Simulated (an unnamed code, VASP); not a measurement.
# Si3N4 (P6_3/m): VASP beside the unnamed code, part 3 of 3

Aim: how closely do two programs agree when they are given the same cell, functional and k mesh? Of the first pair: The cell is taken from a series of runs on this material, whose earlier steps may have relaxed, scaled, displaced or heated it; both programs get it as it stands.

VASP 6.6.1 and the unnamed code.

So far. Step 6 (VASP: single point, PBEsol, pair 2): The run ends at a pressure of 0.24 GPa, with forces up to 0.0073 eV/Å.

### 8. The unnamed code: relaxation, PBEsol

Level of this step: the unnamed code beside VASP: Kohn-Sham DFT, plane waves, PBEsol (unnamed code).

This run makes the geometry at which the two programs are then compared. This pair takes another cell of the material, with 126 atoms against 42 for the pair before.

The structure compared here is the end of the unnamed-code relaxation.

File input.yaml:

```yaml
crystal:
  lattice:
    - [11.4366858739, 6.6029736679, 0.0]
    - [-11.4366858739, 6.6029736679, 0.0]
    - [0.0, 0.0, 8.7307673361]
  atoms:
    - { symbol: Si, position: [0.0195004636, 0.8065554461, 0.25] }
    - { symbol: Si, position: [0.352833797, 0.4732221127, 0.25] }
    - { symbol: Si, position: [0.6861671303, 0.1398887794, 0.25] }
    - { symbol: Si, position: [0.2129450176, 0.0195004636, 0.0833333333] }
    - { symbol: Si, position: [0.5462783509, 0.6861671303, 0.0833333333] }
    - { symbol: Si, position: [0.8796116842, 0.352833797, 0.0833333333] }
    - { symbol: Si, position: [0.1398887794, 0.4537216491, 0.0833333333] }
    - { symbol: Si, position: [0.4732221127, 0.1203883158, 0.0833333333] }
    - { symbol: Si, position: [0.8065554461, 0.7870549824, 0.0833333333] }
    - { symbol: Si, position: [0.1934445539, 0.2129450176, 0.25] }
    - { symbol: Si, position: [0.5267778873, 0.8796116842, 0.25] }
    - { symbol: Si, position: [0.8601112206, 0.5462783509, 0.25] }
    - { symbol: Si, position: [0.1203883158, 0.647166203, 0.25] }
    - { symbol: Si, position: [0.4537216491, 0.3138328697, 0.25] }
    - { symbol: Si, position: [0.7870549824, 0.9804995364, 0.25] }
    - { symbol: Si, position: [0.3138328697, 0.8601112206, 0.0833333333] }
    - { symbol: Si, position: [0.647166203, 0.5267778873, 0.0833333333] }
    - { symbol: Si, position: [0.9804995364, 0.1934445539, 0.0833333333] }
    - { symbol: "N", position: [0.0, 0.6666666667, 0.25] }
    - { symbol: "N", position: [0.3333333333, 0.3333333334, 0.25] }
    - { symbol: "N", position: [0.6666666667, 0.0, 0.25] }
    - { symbol: "N", position: [0.0, 0.3333333333, 0.0833333333] }
    - { symbol: "N", position: [0.3333333333, 0.0, 0.0833333333] }
    - { symbol: "N", position: [0.6666666667, 0.6666666666, 0.0833333333] }
    - { symbol: "N", position: [0.2134584288, 0.4565327426, 0.25] }
    - { symbol: "N", position: [0.5467917622, 0.1231994092, 0.25] }
    - { symbol: "N", position: [0.8801250955, 0.7898660759, 0.25] }
    - { symbol: "N", position: [0.0902590195, 0.8801250955, 0.0833333333] }
    - { symbol: "N", position: [0.4235923528, 0.5467917622, 0.0833333333] }
    - { symbol: "N", position: [0.7569256862, 0.2134584288, 0.0833333333] }
    - { symbol: "N", position: [0.1231994092, 0.5764076472, 0.0833333333] }
    - { symbol: "N", position: [0.4565327426, 0.2430743138, 0.0833333333] }
    - { symbol: "N", position: [0.7898660759, 0.9097409805, 0.0833333333] }
    - { symbol: "N", position: [0.2101339241, 0.0902590195, 0.25] }
    - { symbol: "N", position: [0.5434672574, 0.7569256862, 0.25] }
    - { symbol: "N", position: [0.8768005908, 0.4235923528, 0.25] }
    - { symbol: "N", position: [0.1198749045, 0.2101339241, 0.0833333333] }
    - { symbol: "N", position: [0.4532082378, 0.8768005908, 0.0833333333] }
    - { symbol: "N", position: [0.7865415712, 0.5434672574, 0.0833333333] }
    - { symbol: "N", position: [0.2430743138, 0.7865415712, 0.25] }
    - { symbol: "N", position: [0.5764076472, 0.4532082378, 0.25] }
    - { symbol: "N", position: [0.9097409805, 0.1198749045, 0.25] }
    - { symbol: Si, position: [0.0195004636, 0.8065554461, 0.5833333333] }
    - { symbol: Si, position: [0.352833797, 0.4732221127, 0.5833333333] }
    - { symbol: Si, position: [0.6861671303, 0.1398887794, 0.5833333333] }
    - { symbol: Si, position: [0.2129450176, 0.0195004636, 0.4166666667] }
    - { symbol: Si, position: [0.5462783509, 0.6861671303, 0.4166666667] }
    - { symbol: Si, position: [0.8796116842, 0.352833797, 0.4166666667] }
    - { symbol: Si, position: [0.1398887794, 0.4537216491, 0.4166666667] }
    - { symbol: Si, position: [0.4732221127, 0.1203883158, 0.4166666667] }
    - { symbol: Si, position: [0.8065554461, 0.7870549824, 0.4166666667] }
    - { symbol: Si, position: [0.1934445539, 0.2129450176, 0.5833333333] }
    - { symbol: Si, position: [0.5267778873, 0.8796116842, 0.5833333333] }
    - { symbol: Si, position: [0.8601112206, 0.5462783509, 0.5833333333] }
    - { symbol: Si, position: [0.1203883158, 0.647166203, 0.5833333333] }
    - { symbol: Si, position: [0.4537216491, 0.3138328697, 0.5833333333] }
    - { symbol: Si, position: [0.7870549824, 0.9804995364, 0.5833333333] }
    - { symbol: Si, position: [0.3138328697, 0.8601112206, 0.4166666667] }
    - { symbol: Si, position: [0.647166203, 0.5267778873, 0.4166666667] }
    - { symbol: Si, position: [0.9804995364, 0.1934445539, 0.4166666667] }
    - { symbol: "N", position: [0.0, 0.6666666667, 0.5833333333] }
    - { symbol: "N", position: [0.3333333333, 0.3333333334, 0.5833333333] }
    - { symbol: "N", position: [0.6666666667, 0.0, 0.5833333333] }
    - { symbol: "N", position: [0.0, 0.3333333333, 0.4166666667] }
    - { symbol: "N", position: [0.3333333333, 0.0, 0.4166666667] }
    - { symbol: "N", position: [0.6666666667, 0.6666666666, 0.4166666667] }
    - { symbol: "N", position: [0.2134584288, 0.4565327426, 0.5833333333] }
    - { symbol: "N", position: [0.5467917622, 0.1231994092, 0.5833333333] }
    - { symbol: "N", position: [0.8801250955, 0.7898660759, 0.5833333333] }
    - { symbol: "N", position: [0.0902590195, 0.8801250955, 0.4166666667] }
    - { symbol: "N", position: [0.4235923528, 0.5467917622, 0.4166666667] }
    - { symbol: "N", position: [0.7569256862, 0.2134584288, 0.4166666667] }
    - { symbol: "N", position: [0.1231994092, 0.5764076472, 0.4166666667] }
    - { symbol: "N", position: [0.4565327426, 0.2430743138, 0.4166666667] }
    - { symbol: "N", position: [0.7898660759, 0.9097409805, 0.4166666667] }
    - { symbol: "N", position: [0.2101339241, 0.0902590195, 0.5833333333] }
    - { symbol: "N", position: [0.5434672574, 0.7569256862, 0.5833333333] }
    - { symbol: "N", position: [0.8768005908, 0.4235923528, 0.5833333333] }
    - { symbol: "N", position: [0.1198749045, 0.2101339241, 0.4166666667] }
    - { symbol: "N", position: [0.4532082378, 0.8768005908, 0.4166666667] }
    - { symbol: "N", position: [0.7865415712, 0.5434672574, 0.4166666667] }
    - { symbol: "N", position: [0.2430743138, 0.7865415712, 0.5833333333] }
    - { symbol: "N", position: [0.5764076472, 0.4532082378, 0.5833333333] }
    - { symbol: "N", position: [0.9097409805, 0.1198749045, 0.5833333333] }
    - { symbol: Si, position: [0.0195004636, 0.8065554461, 0.9166666667] }
    - { symbol: Si, position: [0.352833797, 0.4732221127, 0.9166666667] }
    - { symbol: Si, position: [0.6861671303, 0.1398887794, 0.9166666667] }
    - { symbol: Si, position: [0.2129450176, 0.0195004636, 0.75] }
    - { symbol: Si, position: [0.5462783509, 0.6861671303, 0.75] }
    - { symbol: Si, position: [0.8796116842, 0.352833797, 0.75] }
    - { symbol: Si, position: [0.1398887794, 0.4537216491, 0.75] }
    - { symbol: Si, position: [0.4732221127, 0.1203883158, 0.75] }
    - { symbol: Si, position: [0.8065554461, 0.7870549824, 0.75] }
    - { symbol: Si, position: [0.1934445539, 0.2129450176, 0.9166666667] }
    - { symbol: Si, position: [0.5267778873, 0.8796116842, 0.9166666667] }
    - { symbol: Si, position: [0.8601112206, 0.5462783509, 0.9166666667] }
    - { symbol: Si, position: [0.1203883158, 0.647166203, 0.9166666667] }
    - { symbol: Si, position: [0.4537216491, 0.3138328697, 0.9166666667] }
    - { symbol: Si, position: [0.7870549824, 0.9804995364, 0.9166666667] }
    - { symbol: Si, position: [0.3138328697, 0.8601112206, 0.75] }
    - { symbol: Si, position: [0.647166203, 0.5267778873, 0.75] }
    - { symbol: Si, position: [0.9804995364, 0.1934445539, 0.75] }
    - { symbol: "N", position: [0.0, 0.6666666667, 0.9166666667] }
    - { symbol: "N", position: [0.3333333333, 0.3333333334, 0.9166666667] }
    - { symbol: "N", position: [0.6666666667, 0.0, 0.9166666667] }
    - { symbol: "N", position: [0.0, 0.3333333333, 0.75] }
    - { symbol: "N", position: [0.3333333333, 0.0, 0.75] }
    - { symbol: "N", position: [0.6666666667, 0.6666666666, 0.75] }
    - { symbol: "N", position: [0.2134584288, 0.4565327426, 0.9166666667] }
    - { symbol: "N", position: [0.5467917622, 0.1231994092, 0.9166666667] }
    - { symbol: "N", position: [0.8801250955, 0.7898660759, 0.9166666667] }
    - { symbol: "N", position: [0.0902590195, 0.8801250955, 0.75] }
    - { symbol: "N", position: [0.4235923528, 0.5467917622, 0.75] }
    - { symbol: "N", position: [0.7569256862, 0.2134584288, 0.75] }
    - { symbol: "N", position: [0.1231994092, 0.5764076472, 0.75] }
    - { symbol: "N", position: [0.4565327426, 0.2430743138, 0.75] }
    - { symbol: "N", position: [0.7898660759, 0.9097409805, 0.75] }
    - { symbol: "N", position: [0.2101339241, 0.0902590195, 0.9166666667] }
    - { symbol: "N", position: [0.5434672574, 0.7569256862, 0.9166666667] }
    - { symbol: "N", position: [0.8768005908, 0.4235923528, 0.9166666667] }
    - { symbol: "N", position: [0.1198749045, 0.2101339241, 0.75] }
    - { symbol: "N", position: [0.4532082378, 0.8768005908, 0.75] }
    - { symbol: "N", position: [0.7865415712, 0.5434672574, 0.75] }
    - { symbol: "N", position: [0.2430743138, 0.7865415712, 0.9166666667] }
    - { symbol: "N", position: [0.5764076472, 0.4532082378, 0.9166666667] }
    - { symbol: "N", position: [0.9097409805, 0.1198749045, 0.9166666667] }
basis:
  ecutwfc: 420
  xc_grid: 2
hamiltonian:
  xc: pbesol
  pseudopotentials: { kind: paw, paw: { folder: soft_1 }, xc_functional: pbe }
kpoints:
  mp_grid: { grid: [1, 1, 1] }
scf:
  occupations: { method: fermi_dirac, width: 0.01 }
  max_iter: 100
  lower_state_search: "off"
output:
  forces: true
relax:
  f_tol: 0.015
  max_steps: 60
  escape_saddle: false
checkpoint:
  write: "../pristine.symmetric.run"
  compress: false
  write_wavefunctions: false
  write_every: 100000
```

Run with:

```
$ dft run input.yaml --threads 32 --pin off --max-ram 84787MiB --backend cuda --events-out ev --progress --plain --runs-dir out --max-vram 78GiB
```

Numbers of over 12 decimals in the logs are rounded to 6 here.

Output:

```text
[...]
GPU FFT provider: cuFFT
GPU libraries: cuBLAS 13.8.1, cuFFT 12.4.0, cuSOLVER 12.3.2
GPU matrix products: emulated (plane waves: as basis.precision tells), large ones in fixed point in workspaces of 1.00 GiB
Crystal: 126 atoms, lattice volume = 1318.628 Å³
Basis set: ecut = 420 eV, 25805 PW (Γ), exchange–correlation on 180×180×120 points (8 copies of the dense FFT grid, shifted against one another)
[...]
F+E_penalty+E_count = -60961.54745887 eV   max|allowed force component| = 6.167e-3 eV/Å
  atoms:
    - { symbol: Si, position: [0.019226, 0.806520, 0.250000] }
    - { symbol: Si, position: [0.352560, 0.473186, 0.250000] }
    - { symbol: Si, position: [0.685893, 0.139853, 0.250000] }
    - { symbol: Si, position: [0.212706, 0.019226, 0.083333] }
    - { symbol: Si, position: [0.546040, 0.685893, 0.083333] }
    - { symbol: Si, position: [0.879373, 0.352560, 0.083333] }
  [... 120 more lines of this table ...]
[key lines of the parts left out:]
SCF converged after 6 iterations
Free energy (F): -60961.547459 eV
Fermi energy:    10.127442 eV
```

Wall time 3 s (1 × NVIDIA GB200 (shared by up to 2 runs) with 32 threads of Arm Neoverse V2, shared host); peak memory 1.1 GiB.

### 9. VASP: single point, PBEsol, pair 3

The same cell, functional, mesh and smearing now go to VASP, with its own data sets.

File INCAR:

```
SYSTEM = Si3N4
PREC = Accurate
ENCUT = 520
EDIFF = 1E-06
NELM = 120
ISMEAR = -1
SIGMA = 0.01
LREAL = Auto
ALGO = Normal
GGA = PS
NBANDS = 384
LORBIT = 11
LWAVE = .FALSE.
LCHARG = .FALSE.
ISIF = 2
LASPH = .TRUE.
GGA_COMPAT = .FALSE.
EFERMI = MIDGAP
NCORE = 4
```

File POSCAR:

```
Si3N4
1.0
   11.4366858739      6.6029736679      0.0000000000
  -11.4366858739      6.6029736679      0.0000000000
    0.0000000000      0.0000000000      8.7307673361
Si N
54 72
Direct
    0.0192266667      0.8065200000      0.2500000000
    0.3525600000      0.4731866667      0.2500000000
    0.6858933333      0.1398533333      0.2500000000
    0.2127066667      0.0192266667      0.0833333333
    0.5460400000      0.6858933333      0.0833333333
    0.8793733333      0.3525600000      0.0833333333
    0.1398533333      0.4539600000      0.0833333333
    0.4731866667      0.1206266667      0.0833333333
    0.8065200000      0.7872933333      0.0833333333
    0.1934800000      0.2127066667      0.2500000000
    0.5268133333      0.8793733333      0.2500000000
    0.8601466667      0.5460400000      0.2500000000
    0.1206266667      0.6474400000      0.2500000000
    0.4539600000      0.3141066667      0.2500000000
    0.7872933333      0.9807733333      0.2500000000
    0.3141066667      0.8601466667      0.0833333333
    0.6474400000      0.5268133333      0.0833333333
    0.9807733333      0.1934800000      0.0833333333
    0.0192266667      0.8065200000      0.5833333333
    0.3525600000      0.4731866667      0.5833333333
    0.6858933333      0.1398533333      0.5833333333
    0.2127066667      0.0192266667      0.4166666667
    0.5460400000      0.6858933333      0.4166666667
    0.8793733333      0.3525600000      0.4166666667
    0.1398533333      0.4539600000      0.4166666667
    0.4731866667      0.1206266667      0.4166666667
    0.8065200000      0.7872933333      0.4166666667
    0.1934800000      0.2127066667      0.5833333333
    0.5268133333      0.8793733333      0.5833333333
    0.8601466667      0.5460400000      0.5833333333
[... 90 atom lines left out ...]
    0.1201100000      0.2098800000      0.7500000000
    0.4534433333      0.8765466667      0.7500000000
    0.7867766667      0.5432133333      0.7500000000
    0.2435633333      0.7867766667      0.9166666667
    0.5768966667      0.4534433333      0.9166666667
    0.9102300000      0.1201100000      0.9166666667
```

File KPOINTS:

```
Automatic mesh
0
Gamma
1 1 1
0 0 0
```

PAW data sets: Si and N (PBE family, release 64).

Run with:

```
$ mpirun -np 16 vasp_gam
```

Output:

```text
[banner, memory and clock lines left out]
running   16 mpi-ranks, on    1 nodes
[...]
[... a notice as in an earlier step ...]

 LDA part: xc-table for (Slater+PW92), standard interpolation
 POSCAR, INCAR and KPOINTS ok, starting setup
[...]
entering main loop
       N       E                     dE             d eps       ncg     rms          rms(c)
DAV:   1     0.503794214723E+04    0.50379E+04   -0.31841E+05   768   0.148E+03
DAV:   2    -0.574604224703E+03   -0.56125E+04   -0.52551E+04  1104   0.350E+02
DAV:   3    -0.120505546518E+04   -0.63045E+03   -0.62338E+03   904   0.120E+02
DAV:   4    -0.122416334306E+04   -0.19108E+02   -0.19019E+02   944   0.209E+01
[...]
DAV:  14    -0.108069405280E+04   -0.27233E-04   -0.24637E-05   928   0.668E-03    0.673E-03
DAV:  15    -0.108069406110E+04   -0.83011E-05   -0.14725E-05   816   0.495E-03    0.378E-03
DAV:  16    -0.108069406074E+04    0.36416E-06   -0.72303E-07   624   0.166E-03
   1 F= -.10806941E+04 E0= -.10806941E+04  d E =0.000000E+00
```

Parts of OUTCAR (step 9):

```text
  FREE ENERGIE OF THE ION-ELECTRON SYSTEM (eV)
  ---------------------------------------------------
  free  energy   TOTEN  =     -1080.6940607382 eV

  energy  without entropy=    -1080.6940607382  energy(sigma->0) =    -1080.69406074
```

The run ends at a pressure of 0.40 GPa, with forces up to 0.0060 eV/Å.

### 10. Differences

The two programs side by side:

```tsv
quantity	unnamed code	VASP	difference
gap on the k mesh (eV)	4.360	4.353	+0.007
```

A gap on the mesh is an upper bound, since the band edges may lie between its points.

### 11. Outcome

```
difference in gap on the k mesh (single point, PBEsol, pair 1) : 0.0084 eV
difference in gap on the k mesh (single point, PBEsol, pair 2) : 0.0029 eV
difference in gap on the k mesh (single point, PBEsol, pair 3) : 0.0072 eV
```

What this shows: The difference in gap on the k mesh is 0.0084 eV (single point, PBEsol, pair 1), within the 0.08 eV picked in this series as the mark of a large difference. 3 further pairs of this series are not shown here. Such differences can come from data sets, numerical settings and the points named under the comparisons, not from the functional's error against experiment.

[Lines on the potential files, build, host, timing and source positions are cut from VASP's logs without a mark.]

[Logs are printed without paths, hosts, clocks, repeated set-up lines and the standing remarks that a program may print on its own settings, such as how far it seeks lower states.]

[Hosts, paths, dates, database ids (printed as entryN), source tags and the programs' standing remarks are cut or masked in the printed files.]

[VASP runs that did not converge can be left out without a line of their own.]
